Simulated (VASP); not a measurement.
# K7P8O24 (a cell with a defect) (V_K hop (4.2 A)) in VASP: single point with r2SCAN

Aim: the single point of K7P8O24 (a cell with a defect) (V_K hop (4.2 A)) with r2SCAN.

Everything below comes from runs of VASP 6.6.1. Logs are shortened: lines on timing, memory, paths and dates and some standing lists are left out, and cuts for length are marked.

## Step 1: The cell of the first run

The cell holds a defect, 39 atoms: a = 7.337 Å, b = 7.337 Å, c = 12.435 Å, α = 90.00°, β = 90.00°, γ = 74.70°.

## Step 2: Single point, r2SCAN

File POSCAR:

```
K7P8O24
1.0
    4.4512085300      5.8329732900      0.0000000000
   -4.4512085300      5.8329732900      0.0000000000
    0.0000000000      0.0000000000     12.4351641100
K P O
7 8 24
Direct
    0.4551727039      0.2371161383      0.6075801621
    0.9494105247      0.7339154261      0.6002307884
    0.2709668892      0.5444551310      0.9074748602
    0.7683476719      0.0430571840      0.9013711190
   -0.0208675318      0.1949351521      0.3929956435
    0.2789742121      1.0048638780      0.1108055956
    0.7870436579      0.5066061095      0.1097496565
    0.4394466257      0.7672876745      0.6817031604
    0.9381658083      0.2684222305      0.6808378139
    0.2369048101      0.0674362442      0.8290940884
    0.7375509052      0.5646044868      0.8294544925
    0.0208072042      0.6839222255      0.3135992417
    0.5138265960      0.1908543922      0.3180776780
    0.3216099398      0.4878924185      0.1704437584
    0.7980907000      0.9765697246      0.1643548330
    0.2853554046      0.9624718683      0.7147697278
    0.7865026800      0.4637798132      0.7128613419
    0.0593474617      0.2375505294      0.7909913227
    0.5532043655      0.7289700469      0.7957668094
    0.2355896070      0.5779765725      0.2832146546
    0.6973879838      0.0290087855      0.2786455901
    0.5039468173      0.3339994076      0.2167690032
    0.9700056813      0.8025412246      0.2016202134
    0.3433810061      0.1184694557      0.3169439084
    0.9047959911      0.5467447785      0.3197155322
    0.3969568074      0.6255296816      0.1085820347
    0.8850556210      0.1267451409      0.1264342622
    0.3366621354      0.6189696955      0.6681226759
    0.8384292599      0.1171074256      0.6699509548
    0.3888944492      0.1571998549      0.8595823882
    0.8885530572      0.6564485452      0.8588849169
    0.1911210703      0.3956382532      0.1133682065
    0.6735261248      0.9062054593      0.0895826140
    0.0280439748      0.8128036820      0.4043364008
    0.5753054059      0.2717508454      0.4163969955
    0.1680941030      0.9456571342      0.9058793189
    0.6785811133      0.4344066704      0.9050892455
    0.0528220166      0.3132684923      0.5910857310
    0.5609099290      0.8177959447      0.5983793983
```

File INCAR.step1:

```
PREC = Accurate
ENCUT = 520
ISMEAR = 0
SIGMA = 0.01
LREAL = Auto
LASPH = T
NELM = 80
NBANDS = 148
NELECT = 248.0
GGA = PE
ALGO = Normal
EDIFF = 1E-4
LWAVE = T
LCHARG = F
```

File INCAR.step2:

```
PREC = Accurate
ENCUT = 520
EDIFF = 1E-6
ISMEAR = 0
SIGMA = 0.01
LREAL = Auto
LASPH = T
NELM = 80
ALGO = Normal
ISIF = 2
LWAVE = F
LCHARG = F
METAGGA = R2SCAN
LMIXTAU = T
NBANDS = 148
NELECT = 248.0
ISTART = 1
```

File KPOINTS:

```
Automatic mesh
0
Gamma
  1 1 1
```

Potentials or basis: VASP PAW PBE potentials, release 64 (K_sv, P, O).

Started as:

```
> cat potpaw_PBE.64/K_sv/POTCAR potpaw_PBE.64/P/POTCAR potpaw_PBE.64/O/POTCAR > POTCAR
> cp INCAR.step1 INCAR
> mpirun -np 1 vasp_gam > vasp.out
> cp INCAR.step2 INCAR
> mpirun -np 1 vasp_gam > vasp.out
```

OUTCAR:

```text
PREC = Accurate
   ENCUT = 520
   EDIFF = 1E-6
   ISMEAR = 0
   LREAL = Auto
   LASPH = T
   NELM = 80
   ISIF = 2
   METAGGA = R2SCAN
   NELECT = 248.0
   ISTART = 1

 ion  position               nearest neighbor table
   1  0.455  0.237  0.608-  35 2.57  28 2.81  29 2.82  38 2.86
   2  0.949  0.734  0.600-  34 2.60  39 2.75  29 2.85  28 2.87
   3  0.271  0.544  0.907-  31 2.77  26 2.78  30 2.81  36 2.84  37 2.88  14 3.30
   4  0.768  0.043  0.901-  33 2.71  30 2.74  37 2.77  31 2.79  36 2.83  15 3.31
   5  0.979  0.195  0.393-  25 2.65  38 2.71  34 2.73  24 2.75  35 2.88
   6  0.279  0.005  0.111-  26 2.69  36 2.74  32 2.77  24 2.77  27 2.80  33 2.81
   7  0.787  0.507  0.110-  27 2.70  37 2.76  26 2.76  25 2.79  33 2.84  32 2.86
   8  0.439  0.767  0.682-  39 1.48  28 1.49  16 1.63  19 1.63  11 2.94  10 2.95
   9  0.938  0.268  0.681-  38 1.49  29 1.49  17 1.62  18 1.62  11 2.94  10 2.94
  10  0.237  0.067  0.829-  36 1.48  30 1.49  16 1.61  18 1.62   9 2.94   8 2.95
  11  0.738  0.565  0.829-  37 1.48  31 1.49  19 1.61  17 1.62   9 2.94   8 2.94
  12  0.021  0.684  0.314-  25 1.48  34 1.48  20 1.61  23 1.63  14 2.90
  13  0.514  0.191  0.318-  35 1.48  24 1.48  21 1.62  22 1.63  14 2.91  15 2.96
  14  0.322  0.488  0.170-  26 1.49  32 1.49  20 1.61  22 1.61  12 2.90  13 2.91   3 3.30
  15  0.798  0.977  0.164-  27 1.49  33 1.49  21 1.60  23 1.61  13 2.96   4 3.31
  16  0.285  0.962  0.715-  10 1.61   8 1.63
  17  0.787  0.464  0.713-   9 1.62  11 1.62
  18  0.059  0.238  0.791-   9 1.62  10 1.62
  19  0.553  0.729  0.796-  11 1.61   8 1.63
  20  0.236  0.578  0.283-  14 1.61  12 1.61
  21  0.697  0.029  0.279-  15 1.60  13 1.62
  22  0.504  0.334  0.217-  14 1.61  13 1.63
  23  0.970  0.803  0.202-  15 1.61  12 1.63
  24  0.343  0.118  0.317-  13 1.48   5 2.75   6 2.77
  25  0.905  0.547  0.320-  12 1.48   5 2.65   7 2.79
  26  0.397  0.626  0.109-  14 1.49   6 2.69   7 2.76   3 2.78
  27  0.885  0.127  0.126-  15 1.49   7 2.70   6 2.80
  28  0.337  0.619  0.668-   8 1.49   1 2.81   2 2.87
  29  0.838  0.117  0.670-   9 1.49   1 2.82   2 2.85
  30  0.389  0.157  0.860-  10 1.49   4 2.74   3 2.81
  31  0.889  0.656  0.859-  11 1.49   3 2.77   4 2.79
  32  0.191  0.396  0.113-  14 1.49   6 2.77   7 2.86
  33  0.674  0.906  0.090-  15 1.49   4 2.71   6 2.81   7 2.84
  34  0.028  0.813  0.404-  12 1.48   2 2.60   5 2.73
  35  0.575  0.272  0.416-  13 1.48   1 2.57   5 2.88
  36  0.168  0.946  0.906-  10 1.48   6 2.74   4 2.83   3 2.84
  37  0.679  0.434  0.905-  11 1.48   7 2.76   4 2.77   3 2.88
  38  0.053  0.313  0.591-   9 1.49   5 2.71   1 2.86
  39  0.561  0.818  0.598-   8 1.48   2 2.75

  LATTYP: Found a base centered orthorhombic cell.
 ALAT       =     8.9024170600
 B/A-ratio  =     1.3104246298
 C/A-ratio  =     1.3968300998

  Lattice vectors:

 A1 = (   4.4512085300,  -5.8329732900,   0.0000000000)
 A2 = (   4.4512085300,   5.8329732900,   0.0000000000)
 A3 = (   0.0000000000,   0.0000000000,  12.4351641100)

Analysis of symmetry for initial positions (statically):
=====================================================================
 Subroutine PRICEL returns:
 Original cell was already a primitive cell.

 Routine SETGRP: Setting up the symmetry group for a
 base centered orthorhombic supercell.

 Subroutine GETGRP returns: Found  1 space group operations
 (whereof  1 operations were pure point group operations)
 out of a pool of  8 trial point group operations.

The static configuration has the point symmetry C_1 .

Analysis of symmetry for dynamics (positions and initial velocities):
=====================================================================
 Subroutine PRICEL returns:
 Original cell was already a primitive cell.

 Routine SETGRP: Setting up the symmetry group for a
 base centered orthorhombic supercell.

 Subroutine GETGRP returns: Found  1 space group operations
 (whereof  1 operations were pure point group operations)
 out of a pool of  8 trial point group operations.

The dynamic configuration has the point symmetry C_1 .

 Subroutine INISYM returns: Found  1 space group operations
 (whereof  1 operations are pure point group operations),
 and found     1 'primitive' translations

----------------------------------------------------------------------------------------

                                     Primitive cell

  volume of cell :     645.7277

  direct lattice vectors                    reciprocal lattice vectors
     4.451208530  5.832973290  0.000000000     0.112329044  0.085719576  0.000000000
    -4.451208530  5.832973290  0.000000000    -0.112329044  0.085719576  0.000000000
     0.000000000  0.000000000 12.435164110     0.000000000  0.000000000  0.080417113

  length of vectors
     7.337358842  7.337358842 12.435164110     0.141299894  0.141299894  0.080417113

  position of ions in fractional coordinates (direct lattice)
     0.455172704  0.237116138  0.607580162
     0.949410525  0.733915426  0.600230788
     0.270966889  0.544455131  0.907474860
     0.768347672  0.043057184  0.901371119
     0.979132468  0.194935152  0.392995644
     0.278974212  0.004863878  0.110805596
[... 31 lines left out ...]
     0.052822017  0.313268492  0.591085731
     0.560909929  0.817795945  0.598379398

  ion indices of the primitive-cell ions
   primitive index   ion index
                 1           1
                 2           2
                 3           3
                 4           4
                 5           5
                 6           6
[... 31 lines left out ...]
                38          38
                39          39

----------------------------------------------------------------------------------------

 KPOINTS: Automatic mesh

Automatic generation of k-mesh.
 Grid dimensions read from file:
 generate k-points for:    1    1    1

 Generating k-lattice:

  Cartesian coordinates                     Fractional coordinates (reciprocal lattice)
     0.112329044  0.085719576  0.000000000     1.000000000  0.000000000  0.000000000
    -0.112329044  0.085719576  0.000000000     0.000000000  1.000000000  0.000000000
     0.000000000  0.000000000  0.080417113     0.000000000  0.000000000  1.000000000

  Length of vectors
     0.141299894  0.141299894  0.080417113

  Shift w.r.t. Gamma in fractional coordinates (k-lattice)
     0.000000000  0.000000000  0.000000000

 Subroutine IBZKPT returns following result:
 ===========================================

 Found      1 irreducible k-points:

 Following reciprocal coordinates:
            Coordinates               Weight
  0.000000  0.000000  0.000000      1.000000
   k-points           NKPTS =      1   k-points in BZ     NKDIM =      1   number of bands    NBANDS=    148
   number of dos      NEDOS =    301   number of ions     NIONS =     39
   total plane-waves  NPLWV = 301056
   dimension x,y,z NGX =    56 NGY =   56 NGZ =   96
   dimension x,y,z NGXF=   112 NGYF=  112 NGZF=  192
   ions per type =               7   8  24
   NGX,Y,Z   is equivalent  to a cutoff of  12.69, 12.69, 12.83 a.u.
   NGXF,Y,Z  is equivalent  to a cutoff of  25.38, 25.38, 25.67 a.u.
 SYSTEM =  unknown system
   PREC   = accura    normal or accurate (medium, high low for compatibility)
   ISTART =      1    job   : 0-new  1-cont  2-samecut
   ICHARG =      0    charge: 1-file 2-atom 10-const
   ISPIN  =      1    spin polarized calculation?
   LNONCOLLINEAR =      F non collinear calculations
   LSORBIT =      F    spin-orbit coupling
   LASPH  =      T    aspherical Exc in radial PAW
   ENCUT  =  520.0 eV  38.22 Ry    6.18 a.u.  13.64 13.64 23.12*2*pi/ulx,y,z
   NELM   =     80;   NELMIN=  2; NELMDL=  0     # of ELM steps
   EDIFF  = 0.1E-05   stopping-criterion for ELM
   LREAL  =      T    real-space projection
   EDIFFG = 0.1E-04   stopping-criterion for IOM
   NSW    =      0    number of steps for IOM
   IBRION =     -1    ionic relax: 0-MD 1-quasi-New 2-CG
   NFREE  =      0    steps in history (QN), initial steepest desc. (CG)
   ISIF   =      2    stress and relaxation
   ISYM   =      2    0-nonsym 1-usesym 2-fastsym
   POTIM  = 0.5000    time-step for ionic-motion
   TEBEG  =    0.0;   TEEND  =   0.0 temperature during run
   PSTRESS=    0.0 pullay stress
   NELECT =     248.0000    total number of electrons
   NUPDOWN=      -1.0000    fix difference up-down
   EMIN   =  10.00;   EMAX   =-10.00  energy-range for DOS
   EFERMI =   0.00;   METHOD = LEGACY
   ISMEAR =     0;   SIGMA  =   0.01  broadening in eV -4-tet -1-fermi 0-gaus
   EFERMI_NEDOS =   21; number of points for ismear=-14 and -15
   IALGO  =     38    algorithm
   IMIX   =      4    mixing-type and parameters
     AMIX     =   0.40;   BMIX     =  1.00
     AMIX_MAG =   1.60;   BMIX_MAG =  1.00
  volume/ion in A,a.u.               =      16.56       111.73
  Fermi-wavevector in a.u.,A,eV,Ry     =   1.189987  2.248749 19.266792  1.416069
  Thomas-Fermi vector in A             =   2.326082
   LORBIT       =      0    0 simple, 1 ext, 2 COOP (PROOUT), +10 PAW based schemes
   METAGGA = R2SCAN    functional components
   LHFCALC =     F    Hartree Fock is set to
   AEXX    =    0.0000 exact exchange contribution
   IVDW    =     0    specifies the selected vdW correction
   LEPSILON=     F    determine dielectric tensor
   LRPA    =     F    only Hartree local field effects (RPA)
 non-spin polarized calculation
 Gauss-broadening in eV      SIGMA  =   0.01
  energy-cutoff  :      520.00
  volume of cell :      645.73
 maximum number of plane-waves:      8702
 NGX is ok and might be reduce to    54
   NGX = 27   NGY = 27   NGZ = 47

 number of electron     248.0000006 magnetization

 Free energy of the ion-electron system (eV)
  ---------------------------------------------------
  ext. energy  EPLUGINS =         0.00000000
  ---------------------------------------------------
  free energy    TOTEN  =      -350.69346640 eV

  energy without entropy =     -350.69346640  energy(sigma->0) =     -350.69346640

 E-fermi :  -0.8730     XC(G=0):  -8.7569

 val. band max:       -0.9344735581   @ k =   0.0000   0.0000   0.0000
 cond. band min:       4.7916644283   @ k =   0.0000   0.0000   0.0000
 fundamental gap:      5.7261379864
 Fermi energy:        -0.8729644433

 k-point     1 :       0.0000    0.0000    0.0000
  band No.  band energies     occupation
      1     -29.3480      2.00000
      2     -29.3426      2.00000
      3     -29.2754      2.00000
      4     -29.1857      2.00000
      5     -29.0229      2.00000
      6     -28.8972      2.00000
[... 128 lines left out ...]
    135       7.9948      0.00000
    136       8.0788      0.00000
 [bands above 136 left out]

------------------------ aborting loop because EDIFF is reached ----------------------------------------

  FORCE on cell =-STRESS in cart. coord.  units (eV):
  Direction    XX          YY          ZZ          XY          YZ          ZX
  --------------------------------------------------------------------------------------
  -------------------------------------------------------------------------------------
  Total        4.7882914      1.6083623      4.8564525     -0.4351432     -0.6416716     -0.2844517
  in kB       11.8806912      3.9906628     12.0498124     -1.0796758     -1.5921133     -0.7057804
  external PRESSURE =       9.3070555 kB  Pullay stress =       0.0000000 kB

 VOLUME and BASIS-vectors are now :
 -----------------------------------------------------------------------------
  energy-cutoff  :      520.00
  volume of cell :      645.73
      direct lattice vectors                 reciprocal lattice vectors
     4.451208530  5.832973290  0.000000000     0.112329044  0.085719576  0.000000000
    -4.451208530  5.832973290  0.000000000    -0.112329044  0.085719576  0.000000000
     0.000000000  0.000000000 12.435164110     0.000000000  0.000000000  0.080417113

 POSITION                                       TOTAL-FORCE (eV/Angst)
 -----------------------------------------------------------------------------------
      0.97062      4.03810      7.55536        -0.001508     -0.010532      0.001271
      0.95921      9.81880      7.46397         0.003368      0.005585      0.005754
     -1.21735      4.75633     11.28460        -0.008613     -0.005088     -0.006692
      3.22842      4.73290     11.20870         0.003209     -0.002562     -0.003621
      3.49063      6.84831      4.88697        -0.002638      0.003331      0.007466
      1.22012      1.65562      1.37789         0.008123     -0.004769     -0.005275
[... 31 lines left out ...]
     -1.15930      2.13540      7.35025        -0.029797     -0.096121      0.122402
     -1.14345      8.04195      7.44095        -0.040108     -0.111328      0.119272
 -----------------------------------------------------------------------------------
    total drift:                                0.026524     -0.003329      0.019900

  FREE ENERGIE OF THE ION-ELECTRON SYSTEM (eV)
  ---------------------------------------------------
  free  energy   TOTEN  =      -350.6934664010 eV

  energy  without entropy=     -350.6934664010  energy(sigma->0) =     -350.69346640
```

Run time: 4.3 min. Hardware: 1 thread of AMD EPYC 9R45 (Zen 5), shared host; peak memory 0.67 GiB.

Results:

```yaml
Free_energy: -350.6935 eV
Largest_force: 0.179 eV/Å
```

Forces on the atoms (eV/Å):
```
K   -0.002 -0.011  0.001
K    0.003  0.006  0.006
K   -0.009 -0.005 -0.007
K    0.003 -0.003 -0.004
K   -0.003  0.003  0.007
K    0.008 -0.005 -0.005
K    0.010 -0.008 -0.005
P   -0.016  0.000 -0.064
P   -0.014 -0.001 -0.055
P   -0.020  0.015  0.044
P   -0.012  0.013  0.050
P    0.004  0.009  0.066
P    0.027  0.000  0.069
P    0.005  0.043 -0.046
P    0.018  0.014 -0.029
O    0.065  0.011  0.092
O    0.072  0.000  0.085
O    0.071 -0.038 -0.073
O    0.075 -0.021 -0.078
O   -0.056 -0.058 -0.095
O   -0.072  0.019 -0.092
O   -0.067 -0.075  0.049
O   -0.072 -0.029  0.072
O    0.037  0.151 -0.007
O   -0.007  0.161 -0.010
O    0.032 -0.130  0.087
O    0.028 -0.144  0.050
O   -0.019  0.148  0.024
O   -0.024  0.150  0.021
O   -0.030 -0.148 -0.045
O   -0.028 -0.145 -0.043
O    0.014  0.133  0.084
O    0.024  0.113  0.101
O    0.066 -0.089 -0.140
O    0.013 -0.096 -0.140
O   -0.023  0.113 -0.104
O   -0.034  0.110 -0.108
O   -0.030 -0.096  0.122
O   -0.040 -0.111  0.119
```

Caveat: the k points lie up to 0.89 Å⁻¹ apart; the cell carries a net charge on a neutralising background, which shifts energy and pressure; the cell is charged against a uniform background, so pressure and absolute levels hang on convention; the PAW data sets were made with another functional, which shifts forces and pressure a little.
